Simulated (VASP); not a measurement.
# Pb2Au (Anyuiite) (I4/mcm) in VASP: notebook, part 2 of 2

VASP 6.6.1.

## (3) Single point, r2SCAN

File POSCAR:

```
Pb2Au
1.0
   -3.6550000000      3.6550000000      2.8220000000
    3.6550000000     -3.6550000000      2.8220000000
    3.6550000000      3.6550000000     -2.8220000000
Pb Au
4 2
Direct
    0.6670000000      0.1670000000      0.8340000000
    0.1670000000      0.3330000000      0.5000000000
    0.3330000000      0.8330000000      0.1660000000
    0.8330000000      0.6670000000      0.5000000000
    0.2500000000      0.2500000000      0.0000000000
    0.7500000000      0.7500000000      0.0000000000
```

File INCAR.step1:

```
SYSTEM = Pb2Au
ALGO = Normal
EDIFF = 1E-4
ENCUT = 520
GGA = PE
ISMEAR = -1
LASPH = .TRUE.
LCHARG = .FALSE.
LREAL = .FALSE.
LWAVE = .TRUE.
NBANDS = 48
NELM = 80
PREC = Accurate
SIGMA = 0.15
```

File INCAR.step2:

```
SYSTEM = Pb2Au
ALGO = Normal
EDIFF = 1E-6
ENCUT = 520
ISIF = 2
ISMEAR = -1
ISTART = 1
LASPH = .TRUE.
LCHARG = .FALSE.
LMIXTAU = .TRUE.
LREAL = .FALSE.
LWAVE = .FALSE.
METAGGA = R2SCAN
NBANDS = 48
NELM = 80
PREC = Accurate
SIGMA = 0.15
```

File KPOINTS:

```
k-points
0
G
  3 3 3
  0 0 0
```

Potentials or basis: VASP PAW PBE potentials, release 64 (Pb_d, Au).

The run is started by

```bash
$ cat potpaw_PBE.64/Pb_d/POTCAR potpaw_PBE.64/Au/POTCAR > POTCAR
$ cp INCAR.step1 INCAR
$ mpirun -np 1 vasp_std > vasp.out
$ cp INCAR.step2 INCAR
$ mpirun -np 1 vasp_std > vasp.out
```

Wall time 3.9 min (1 thread of Intel Xeon 6975P-C (Granite Rapids), shared host); peak memory 0.36 GiB.

Results (log left out):

- Free energy: -326.6232 eV
- Pressure: 4.7 GPa
- Largest force: 0.480 eV/Å
- Band gap on the k mesh: zero (band 39 reaches 8.19 eV, above the bottom of band 40 at 6.44 eV)

Forces in eV/Å, atoms in the order of the input:
```
Pb  -0.339 -0.339  0.000
Pb   0.339 -0.339  0.000
Pb   0.339  0.339  0.000
Pb  -0.339  0.339  0.000
Au   0.000  0.000  0.000
Au   0.000  0.000  0.000
```

Stress tensor (GPa, compression positive):
```
4.98 0.00 0.00
0.00 4.98 0.00
0.00 0.00 4.23
```

Levels at points of the mesh, in eV from the Fermi level:
```tsv
k point	band 36	band 37	band 38	band 39	band 40	band 41	band 42	band 43
(0.00, 0.00, 0.00)	-1.73	-1.73	-1.46	-1.46	-1.42	-0.82	0.86	1.60
```

Caveat: the k points lie up to 0.47 Å⁻¹ apart; the PAW data sets were made with another functional, which shifts forces and pressure a little; spin-orbit coupling is left out, which moves the levels of the heavy elements.

## (4) Single point, r2SCAN

POSCAR is that of step 3.

File INCAR.step1:

```
PREC = Accurate ; ENCUT = 520
ISMEAR = -1 ; SIGMA = 0.15
LREAL = False ; LASPH = True
NELM = 80 ; NBANDS = 48
GGA = PE ; ALGO = Normal
EDIFF = 1E-4 ; LWAVE = True
LCHARG = False
```

File INCAR.step2:

```
PREC = Accurate ; ENCUT = 520
EDIFF = 1E-7 ; ISMEAR = -1
SIGMA = 0.15 ; LREAL = False
LASPH = True ; NELM = 80
ALGO = Normal ; ISIF = 2
LWAVE = False ; LCHARG = True
METAGGA = R2SCAN ; LMIXTAU = True
LELF = True ; LVHAR = True
NBANDS = 48 ; ISTART = 1
```

File KPOINTS:

```
Automatic mesh
0
Gamma
  4 4 4
```

The run is started by

```bash
$ cat potpaw_PBE.64/Pb_d/POTCAR potpaw_PBE.64/Au/POTCAR > POTCAR
$ cp INCAR.step1 INCAR
$ mpirun -np 1 vasp_std > vasp.out
$ cp INCAR.step2 INCAR
$ mpirun -np 1 vasp_std > vasp.out
```

It took 9 min on 1 thread of Intel Xeon 6975P-C (Granite Rapids), shared host; peak memory 0.39 GiB.

It converged, with:

```yaml
Free_energy: -326.7507 eV
Pressure: 3.9 GPa
Largest_force: 0.493 eV/Å
Band_gap_on_the_k_mesh: zero (band 39 reaches 9.71 eV, above the bottom of band 40 at 6.42 eV)
```

Forces in eV/Å, atoms in the order of the input:
```
Pb  -0.349 -0.349  0.000
Pb   0.349 -0.349  0.000
Pb   0.349  0.349  0.000
Pb  -0.349  0.349  0.000
Au   0.000  0.000  0.000
Au   0.000  0.000  0.000
```

Stress tensor (GPa, compression positive):
```
3.66 0.00 0.00
0.00 3.66 0.00
0.00 0.00 4.38
```

Levels at points of the mesh, in eV from the Fermi level:
```tsv
k point	band 36	band 37	band 38	band 39	band 40	band 41	band 42	band 43
(0.00, 0.00, 0.00)	-1.96	-1.96	-1.68	-1.68	-1.65	-1.04	0.65	1.37
(0.50, 0.00, 0.00)	-3.63	-1.40	-1.40	0.36	0.36	2.04	2.04	3.55
(0.50, 0.50, 0.00)	-2.45	-2.17	-1.78	-0.88	-0.70	1.63	2.95	3.39
(0.50, 0.50, 0.50)	-1.65	-1.06	1.33	1.63	1.68	1.68	2.67	2.67
```

Caveat: the PAW data sets were made with another functional, which shifts forces and pressure a little; spin-orbit coupling is left out, which moves the levels of the heavy elements.

## (5) Single point, r2SCAN

POSCAR is that of step 4.

File INCAR.step1:

```
ALGO = Normal ; EDIFF = 1E-4
ENCUT = 520 ; GGA = PE
ISMEAR = -1 ; LASPH = True
LCHARG = False ; LREAL = False
LWAVE = True ; NBANDS = 48
NELM = 80 ; PREC = Accurate
SIGMA = 0.15
```

File INCAR.step2:

```
ALGO = Normal ; EDIFF = 1E-7
ENCUT = 520 ; ISIF = 2
ISMEAR = -1 ; ISTART = 1
LASPH = True ; LCHARG = False
LMIXTAU = True ; LREAL = False
LWAVE = False ; METAGGA = R2SCAN
NBANDS = 48 ; NELM = 80
PREC = Accurate ; SIGMA = 0.15
```

File KPOINTS:

```
k-points
0
Gamma
  5 5 5
```

The run is started by

```bash
$ cat potpaw_PBE.64/Pb_d/POTCAR potpaw_PBE.64/Au/POTCAR > POTCAR
$ cp INCAR.step1 INCAR
$ mpirun -np 1 vasp_std > vasp.out
$ cp INCAR.step2 INCAR
$ mpirun -np 1 vasp_std > vasp.out
```

It took 14 min on 1 thread of Intel Xeon 6975P-C (Granite Rapids), shared host; peak memory 0.41 GiB.

The run converged. Its results:

| Quantity | Value |
| --- | --- |
| Free energy | -326.7329 eV |
| Pressure | 4.0 GPa |
| Largest force | 0.410 eV/Å |
| Band gap on the k mesh | zero (band 39 reaches 8.99 eV, above the bottom of band 40 at 6.44 eV) |

Forces on the atoms (eV/Å):
```
Pb  -0.290 -0.290  0.000
Pb   0.290 -0.290  0.000
Pb   0.290  0.290  0.000
Pb  -0.290  0.290  0.000
Au   0.000  0.000  0.000
Au   0.000  0.000  0.000
```

Stress tensor (GPa, compression positive):
```
3.70 0.00 0.00
0.00 3.70 0.00
0.00 0.00 4.73
```

Levels at points of the mesh, in eV from the Fermi level:
```tsv
k point	band 36	band 37	band 38	band 39	band 40	band 41	band 42	band 43
(0.00, 0.00, 0.00)	-1.91	-1.91	-1.63	-1.63	-1.59	-1.00	0.68	1.44
```

Caveat: the PAW data sets were made with another functional, which shifts forces and pressure a little; spin-orbit coupling is left out, which moves the levels of the heavy elements.

## (6) Single point, r2SCAN

POSCAR is that of step 5.

File INCAR.step1:

```
SYSTEM = Pb2Au
PREC = Accurate
ENCUT = 520
ISMEAR = -1
SIGMA = 0.15
LREAL = .FALSE.
LASPH = .TRUE.
NELM = 100
NBANDS = 48
GGA = PE
ALGO = Normal
EDIFF = 1E-4
LWAVE = .TRUE.
LCHARG = .FALSE.
```

File INCAR.step2:

```
SYSTEM = Pb2Au
PREC = Accurate
ENCUT = 520
EDIFF = 1E-6
ISMEAR = -1
SIGMA = 0.15
LREAL = .FALSE.
LASPH = .TRUE.
NELM = 100
ALGO = Normal
ISIF = 2
LWAVE = .FALSE.
LCHARG = .TRUE.
METAGGA = R2SCAN
LMIXTAU = .TRUE.
LELF = .TRUE.
LVHAR = .TRUE.
NBANDS = 48
ISTART = 1
```

File KPOINTS:

```
Automatic mesh
0
G
  6 6 6
  0 0 0
```

Potentials or basis: VASP PAW PBE potentials, release 64 (Pb_d, Au).

The run is started by

```bash
$ cat potpaw_PBE.64/Pb_d/POTCAR potpaw_PBE.64/Au/POTCAR > POTCAR
$ cp INCAR.step1 INCAR
$ mpirun -np 1 vasp_std > vasp.out
$ cp INCAR.step2 INCAR
$ mpirun -np 1 vasp_std > vasp.out
```

OUTCAR:

```text
SYSTEM = Pb2Au
   PREC = Accurate
   ENCUT = 520
   EDIFF = 1E-6
   ISMEAR = -1
   LREAL = .FALSE.
   LASPH = .TRUE.
   NELM = 100
   ISIF = 2
   METAGGA = R2SCAN
   ISTART = 1

 ion  position               nearest neighbor table
   1  0.667  0.167  0.834-   5 3.07   6 3.07   5 3.07   6 3.07   3 3.30   3 3.30   3 3.45   4 3.73
                             2 3.73   2 3.73   4 3.73   2 3.85   4 3.85   4 3.85   2 3.85
   2  0.167  0.333  0.500-   6 3.07   5 3.07   5 3.07   6 3.07   4 3.30   4 3.30   4 3.45   3 3.73
                             1 3.73   1 3.73   3 3.73   1 3.85   3 3.85   3 3.85   1 3.85
[... 1442 lines left out ...]
  Total        3.3742685      3.3742685      4.2617105      0.0000000      0.0000000      0.0000000
  in kB       35.8507672     35.8507672     45.2796187      0.0000000      0.0000000      0.0000000
  external PRESSURE =      38.9937177 kB  Pullay stress =       0.0000000 kB

 VOLUME and BASIS-vectors are now :
 -----------------------------------------------------------------------------
  energy-cutoff  :      520.00
  volume of cell :      150.80
      direct lattice vectors                 reciprocal lattice vectors
    -3.655000000  3.655000000  2.822000000     0.000000000  0.136798906  0.177179305
     3.655000000 -3.655000000  2.822000000     0.136798906  0.000000000  0.177179305
     3.655000000  3.655000000 -2.822000000     0.136798906  0.136798906  0.000000000

 POSITION                                       TOTAL-FORCE (eV/Angst)
 -----------------------------------------------------------------------------------
      1.22077      4.87577      0.00000        -0.345388     -0.345388      0.000000
      2.43423      1.22077      0.00000         0.345388     -0.345388     -0.000000
      2.43423     -1.22077      2.82200         0.345388      0.345388     -0.000000
      1.22077      2.43423      2.82200        -0.345388      0.345388      0.000000
      0.00000      0.00000      1.41100        -0.000000      0.000000     -0.000000
      0.00000      0.00000      4.23300        -0.000000     -0.000000     -0.000000
 -----------------------------------------------------------------------------------
    total drift:                               -0.000000     -0.000000      0.000000

  FREE ENERGIE OF THE ION-ELECTRON SYSTEM (eV)
  ---------------------------------------------------
  free  energy   TOTEN  =      -326.7784444446 eV

  energy  without entropy=     -326.6493342828  energy(sigma->0) =     -326.71388936
```

OUTCAR.step1:

```text
SYSTEM = Pb2Au
   PREC = Accurate
   ENCUT = 520
   ISMEAR = -1
   LREAL = .FALSE.
   LASPH = .TRUE.
[... 1469 lines left out ...]
      1.22077      2.43423      2.82200        -0.387945      0.387945      0.000000
      0.00000      0.00000      1.41100        -0.000000     -0.000000      0.000000
      0.00000      0.00000      4.23300        -0.000000     -0.000000      0.000000
 -----------------------------------------------------------------------------------
    total drift:                               -0.000000     -0.000000      0.000000

  FREE ENERGIE OF THE ION-ELECTRON SYSTEM (eV)
  ---------------------------------------------------
  free  energy   TOTEN  =       -21.0727511388 eV

  energy  without entropy=      -20.9362857164  energy(sigma->0) =      -21.00451843
```

It took 16 min on 1 thread of Intel Xeon 6975P-C (Granite Rapids), shared host; peak memory 0.46 GiB.

What came out:

```
Free energy            : -326.7784 eV
Pressure               : 3.9 GPa
Largest force          : 0.488 eV/Å
Band gap on the k mesh : zero (band 39 reaches 9.71 eV, above the bottom of band 40 at 6.44 eV)
```

Forces in eV/Å, atoms in the order of the input:
```
Pb  -0.345 -0.345  0.000
Pb   0.345 -0.345  0.000
Pb   0.345  0.345  0.000
Pb  -0.345  0.345  0.000
Au   0.000  0.000  0.000
Au   0.000  0.000  0.000
```

Levels at points of the mesh, in eV from the Fermi level:
```
           k point  band 36  band 37  band 38  band 39  band 40  band 41  band 42  band 43
(0.00, 0.00, 0.00)    -1.94    -1.94    -1.66    -1.66    -1.62    -1.02     0.66     1.41
(0.50, 0.00, 0.00)    -3.60    -1.38    -1.38     0.37     0.37     2.06     2.06     3.57
(0.50, 0.50, 0.00)    -2.43    -2.14    -1.76    -0.86    -0.67     1.65     2.96     3.42
(0.50, 0.50, 0.50)    -1.62    -1.05     1.36     1.66     1.70     1.70     2.69     2.69
```

Caveat: the PAW data sets were made with another functional, which shifts forces and pressure a little; spin-orbit coupling is left out, which moves the levels of the heavy elements.

## (7) Overview

```tsv
k mesh	gap on the mesh (eV)	pressure (GPa)	largest force (eV/Å)
2 × 2 × 2	none	2.9	0.17
3 × 3 × 3	none	4.7	0.48
4 × 4 × 4	none	3.9	0.49
5 × 5 × 5	none	4.0	0.41
6 × 6 × 6	none	3.9	0.49
```

Alike in all rows: task single point; level r2SCAN; potentials or basis VASP PAW PBE potentials, release 64 (Pb_d, Au); no spin polarisation; cell as given; cutoff (eV) 520; smearing fermi-dirac 0.15 eV.

Caveats: some runs use coarse meshes; the PAW data sets were made with another functional, which shifts forces and pressure a little; spin-orbit coupling is left out, which moves the levels of the heavy elements.

Absolute energies hang on the potentials; compare differences alone.
